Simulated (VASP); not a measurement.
# Si (P3m1) in VASP: single point with r2SCAN

Aim: the single point of Si with r2SCAN.

Everything below comes from runs of VASP 6.6.1. Logs are shortened: lines on timing, memory, paths and dates and some standing lists are left out, and cuts for length are marked.

## (1) The cell of the first run

It takes space group P3m1 (No. 156, trigonal). Conventional cell: a = 3.832 Å, b = 3.832 Å, c = 6.342 Å, α = 90.00°, β = 90.00°, γ = 120.00°. Within 3.1 Å of Si (site symmetry 3m) lie 4 Si at 2.32 to 2.46 Å. Within 3.1 Å of Si (site symmetry 3m) lie 4 Si at 2.35 to 2.37 Å. Si (site symmetry 3m) has 4 Si at 2.35 to 2.46 Å within 3.1 Å. Si (site symmetry 3m) has 4 Si at 2.32 to 2.37 Å within 3.1 Å.

This isn't the form of Si at room conditions, which is diamond.

## (2) Single point, r2SCAN (atom 1 (Si) moved -0.090 Å along Cartesian [0 0 1])

File POSCAR:

```
Si
1.0
    3.8319083582      0.0000000000      0.0000000000
   -1.9159541791      3.3185299832      0.0000000000
    0.0000000000      0.0000000000      6.3418199288
Si
4
Direct
    0.3333333333      0.6666666667      0.0488993686
    0.6666666667      0.3333333333      0.5630908785
    0.3333333333      0.6666666667      0.4369091215
    0.6666666667      0.3333333333      0.9369091215
```

File INCAR.step1:

```
SYSTEM = Si
ALGO     = Normal         ! electronic algorithm
EDIFF    = 1E-4           ! SCF threshold, eV
ENCUT    = 520            ! plane-wave cutoff, eV
GGA      = PE             ! functional
ISMEAR   = 0              ! smearing method
LASPH    = .True.         ! aspherical terms in the spheres
LCHARG   = .False.        ! write CHGCAR
LREAL    = .False.        ! projectors in reciprocal space
LWAVE    = .True.         ! write WAVECAR
NBANDS   = 16             ! bands
NELM     = 80             ! most SCF steps
PREC     = Accurate       ! precision mode
SIGMA    = 0.05           ! smearing width, eV
```

File INCAR.step2:

```
SYSTEM = Si
ALGO     = Normal         ! electronic algorithm
EDIFF    = 1E-7           ! SCF threshold, eV
ENCUT    = 520            ! plane-wave cutoff, eV
ISIF     = 2              ! what is computed and relaxed
ISMEAR   = 0              ! smearing method
ISTART   = 1            
LASPH    = .True.         ! aspherical terms in the spheres
LCHARG   = .True.         ! write CHGCAR
LELF     = .True.         ! ELF
LMIXTAU  = .True.       
LREAL    = .False.        ! projectors in reciprocal space
LVHAR    = .True.       
LWAVE    = .False.        ! write WAVECAR
METAGGA  = R2SCAN         ! meta-GGA
NBANDS   = 16             ! bands
NELM     = 80             ! most SCF steps
PREC     = Accurate       ! precision mode
SIGMA    = 0.05           ! smearing width, eV
```

File KPOINTS:

```
k-points
0
Gamma
  12 12 4
  0 0 0
```

Potentials or basis: VASP PAW PBE potentials, release 64 (Si).

Run with:

```console
cat potpaw_PBE.64/Si/POTCAR > POTCAR
cp INCAR.step1 INCAR
mpirun -np 1 vasp_std > vasp.out
cp INCAR.step2 INCAR
mpirun -np 1 vasp_std > vasp.out
```

OUTCAR:

```text
SYSTEM = Si
   EDIFF = 1E-7
   ENCUT = 520
   ISIF = 2
   ISMEAR = 0
   ISTART = 1
   LASPH = .True.
   LREAL = .False.
   METAGGA = R2SCAN
   NELM = 80
   PREC = Accurate

 ion  position               nearest neighbor table
   1  0.333  0.667  0.049-   4 2.32   4 2.32   4 2.32   3 2.46
   2  0.667  0.333  0.563-   3 2.35   3 2.35   3 2.35   4 2.37
   3  0.333  0.667  0.437-   2 2.35   2 2.35   2 2.35   1 2.46
   4  0.667  0.333  0.937-   1 2.32   1 2.32   1 2.32   2 2.37

  LATTYP: Found a hexagonal cell.
 ALAT       =     3.8319083582
 C/A-ratio  =     1.6550030262

  Lattice vectors:

 A1 = (   3.8319083582,   0.0000000000,   0.0000000000)
 A2 = (  -1.9159541791,   3.3185299832,   0.0000000000)
 A3 = (   0.0000000000,   0.0000000000,   6.3418199288)

Analysis of symmetry for initial positions (statically):
=====================================================================
 Subroutine PRICEL returns:
 Original cell was already a primitive cell.

 Routine SETGRP: Setting up the symmetry group for a
 hexagonal supercell.

 Subroutine GETGRP returns: Found  6 space group operations
 (whereof  6 operations were pure point group operations)
 out of a pool of 24 trial point group operations.

The static configuration has the point symmetry C_3v.

Analysis of symmetry for dynamics (positions and initial velocities):
=====================================================================
 Subroutine PRICEL returns:
 Original cell was already a primitive cell.

 Routine SETGRP: Setting up the symmetry group for a
 hexagonal supercell.

 Subroutine GETGRP returns: Found  6 space group operations
 (whereof  6 operations were pure point group operations)
 out of a pool of 24 trial point group operations.

The dynamic configuration has the point symmetry C_3v.

 Subroutine INISYM returns: Found  6 space group operations
 (whereof  6 operations are pure point group operations),
 and found     1 'primitive' translations

----------------------------------------------------------------------------------------

                                     Primitive cell

  volume of cell :      80.6445

  direct lattice vectors                    reciprocal lattice vectors
[... 84 lines left out ...]
   ICHARG =      0    charge: 1-file 2-atom 10-const
   ISPIN  =      1    spin polarized calculation?
   LNONCOLLINEAR =      F non collinear calculations
   LSORBIT =      F    spin-orbit coupling
   LASPH  =      T    aspherical Exc in radial PAW
   ENCUT  =  520.0 eV  38.22 Ry    6.18 a.u.   7.12  7.12 11.79*2*pi/ulx,y,z
   NELM   =     80;   NELMIN=  2; NELMDL=  0     # of ELM steps
   EDIFF  = 0.1E-06   stopping-criterion for ELM
   LREAL  =      F    real-space projection
   EDIFFG = 0.1E-05   stopping-criterion for IOM
   NSW    =      0    number of steps for IOM
   IBRION =     -1    ionic relax: 0-MD 1-quasi-New 2-CG
   NFREE  =      0    steps in history (QN), initial steepest desc. (CG)
   ISIF   =      2    stress and relaxation
   ISYM   =      2    0-nonsym 1-usesym 2-fastsym
   POTIM  = 0.5000    time-step for ionic-motion
   TEBEG  =    0.0;   TEEND  =   0.0 temperature during run
   PSTRESS=    0.0 pullay stress
   NELECT =      16.0000    total number of electrons
   NUPDOWN=      -1.0000    fix difference up-down
   EMIN   =  10.00;   EMAX   =-10.00  energy-range for DOS
   EFERMI =   0.00;   METHOD = LEGACY
   ISMEAR =     0;   SIGMA  =   0.05  broadening in eV -4-tet -1-fermi 0-gaus
   EFERMI_NEDOS =   21; number of points for ismear=-14 and -15
   IALGO  =     38    algorithm
   IMIX   =      4    mixing-type and parameters
     AMIX     =   0.40;   BMIX     =  1.00
     AMIX_MAG =   1.60;   BMIX_MAG =  1.00
  volume/ion in A,a.u.               =      20.16       136.05
  Fermi-wavevector in a.u.,A,eV,Ry     =   0.954824  1.804355 12.404275  0.911688
  Thomas-Fermi vector in A             =   2.083606
   LORBIT       =      0    0 simple, 1 ext, 2 COOP (PROOUT), +10 PAW based schemes
   METAGGA = R2SCAN    functional components
   LHFCALC =     F    Hartree Fock is set to
   AEXX    =    0.0000 exact exchange contribution
   IVDW    =     0    specifies the selected vdW correction
   LEPSILON=     F    determine dielectric tensor
   LRPA    =     F    only Hartree local field effects (RPA)
 non-spin polarized calculation
 Gauss-broadening in eV      SIGMA  =   0.05
  energy-cutoff  :      520.00
  volume of cell :       80.64
 maximum number of plane-waves:      2208
   NGX = 15   NGY = 15   NGZ = 23

 number of electron      15.9999999 magnetization

 Free energy of the ion-electron system (eV)
  ---------------------------------------------------
  ext. energy  EPLUGINS =         0.00000000
  ---------------------------------------------------
  free energy    TOTEN  =       -34.99353652 eV

  energy without entropy =      -34.99353652  energy(sigma->0) =      -34.99353652

 E-fermi :   6.0328     XC(G=0):  -9.8229

 val. band max:        5.8230235934   @ k =   0.0000   0.0000   0.0000
 cond. band min:       6.4879147184   @ k =   0.5000   0.0000   0.0000
 fundamental gap:      0.6648911249
 Fermi energy:         6.0327773795

 k-point     1 :       0.0000    0.0000    0.0000
  band No.  band energies     occupation
      1      -6.8448      2.00000
      2      -4.5151      2.00000
      3      -1.4001      2.00000
      4       4.2513      2.00000
      5       4.2513      2.00000
      6       5.8150      2.00000
[... 433 lines left out ...]
      3      -0.2776      2.00000
      4       2.5542      2.00000
      5       3.2230      2.00000
      6       3.8409      2.00000
[... 8 lines left out ...]
     15      11.6966      0.00000
     16      12.4371      0.00000

 [... further k-points ...]
[... 5 lines left out ...]
  --------------------------------------------------------------------------------------
  -------------------------------------------------------------------------------------
  Total        0.4182876      0.4182876     -0.8451090     -0.0000000      0.0000000      0.0000000
  in kB        8.3101879      8.3101879    -16.7899170     -0.0000000      0.0000000      0.0000000
  external PRESSURE =      -0.0565137 kB  Pullay stress =       0.0000000 kB

 VOLUME and BASIS-vectors are now :
 -----------------------------------------------------------------------------
  energy-cutoff  :      520.00
  volume of cell :       80.64
      direct lattice vectors                 reciprocal lattice vectors
     3.831908358  0.000000000  0.000000000     0.260966575  0.150669122  0.000000000
    -1.915954179  3.318529983  0.000000000     0.000000000  0.301338245  0.000000000
     0.000000000  0.000000000  6.341819929     0.000000000  0.000000000  0.157683443

 POSITION                                       TOTAL-FORCE (eV/Angst)
 -----------------------------------------------------------------------------------
     -0.00000      2.21235      0.31011         0.000000     -0.000000      1.200290
      1.91595      1.10618      3.57102        -0.000000      0.000000     -0.140551
     -0.00000      2.21235      2.77080         0.000000     -0.000000     -0.549411
      1.91595      1.10618      5.94171        -0.000000      0.000000     -0.510328
 -----------------------------------------------------------------------------------
    total drift:                               -0.000000      0.000000      0.000646

  FREE ENERGIE OF THE ION-ELECTRON SYSTEM (eV)
  ---------------------------------------------------
  free  energy   TOTEN  =       -34.9935365196 eV

  energy  without entropy=      -34.9935365196  energy(sigma->0) =      -34.99353652
```

OUTCAR.step1:

```text
SYSTEM = Si
   EDIFF = 1E-4
   ENCUT = 520
   GGA = PE
   ISMEAR = 0
   LASPH = .True.
   LREAL = .False.
   NELM = 80
[... 683 lines left out ...]
      1.91595      1.10618      3.57102         0.000000     -0.000000     -0.129755
     -0.00000      2.21235      2.77080        -0.000000     -0.000000     -0.540880
      1.91595      1.10618      5.94171        -0.000000      0.000000     -0.475733
 -----------------------------------------------------------------------------------
    total drift:                               -0.000000      0.000000     -0.000012

  FREE ENERGIE OF THE ION-ELECTRON SYSTEM (eV)
  ---------------------------------------------------
  free  energy   TOTEN  =       -21.5989953529 eV

  energy  without entropy=      -21.5989953529  energy(sigma->0) =      -21.59899535
```

OSZICAR.step1:

```text
N       E                     dE             d eps       ncg     rms          rms(c)
DAV:   1     0.258012193535E+02    0.25801E+02   -0.59828E+03  2208   0.821E+02
DAV:   2    -0.201639927257E+02   -0.45965E+02   -0.41698E+02  2992   0.120E+02
DAV:   3    -0.219400254755E+02   -0.17760E+01   -0.17643E+01  3024   0.222E+01
DAV:   4    -0.219601862745E+02   -0.20161E-01   -0.20156E-01  2704   0.309E+00
DAV:   5    -0.219605483371E+02   -0.36206E-03   -0.36205E-03  3072   0.389E-01    0.686E+00
DAV:   6    -0.217103241920E+02    0.25022E+00   -0.10266E-01  2624   0.155E+00    0.418E+00
DAV:   7    -0.215960006116E+02    0.11432E+00   -0.21384E-01  2776   0.230E+00    0.253E-01
DAV:   8    -0.215980490429E+02   -0.20484E-02   -0.13984E-02  2736   0.628E-01    0.137E-01
DAV:   9    -0.215987946792E+02   -0.74564E-03   -0.91473E-04  2856   0.171E-01    0.762E-02
DAV:  10    -0.215989381600E+02   -0.14348E-03   -0.87130E-05  2160   0.510E-02    0.306E-02
DAV:  11    -0.215989953529E+02   -0.57193E-04   -0.77646E-05  1912   0.504E-02
   1 F= -.21598995E+02 E0= -.21598995E+02  d E =-.145372E-12
```

It took 1.8 min on 1 thread of Intel Xeon 6975P-C (Granite Rapids), shared host; peak memory 0.22 GiB.

What came out:

```yaml
Free_energy: -34.9935 eV
Pressure: 0.0 GPa
Largest_force: 1.200 eV/Å
Band_gap_on_the_k_mesh: 0.66 eV (least direct gap 1.41 eV)
```

Forces in eV/Å, atoms in the order of the input:
```
Si   0.000  0.000  1.200
Si   0.000  0.000 -0.141
Si   0.000  0.000 -0.549
Si   0.000  0.000 -0.510
```

Caveat: the cell differs from its parent crystal (atom 1 (Si) moved -0.090 Å along Cartesian [0 0 1]); the PAW data sets were made with another functional, which shifts forces and pressure a little.
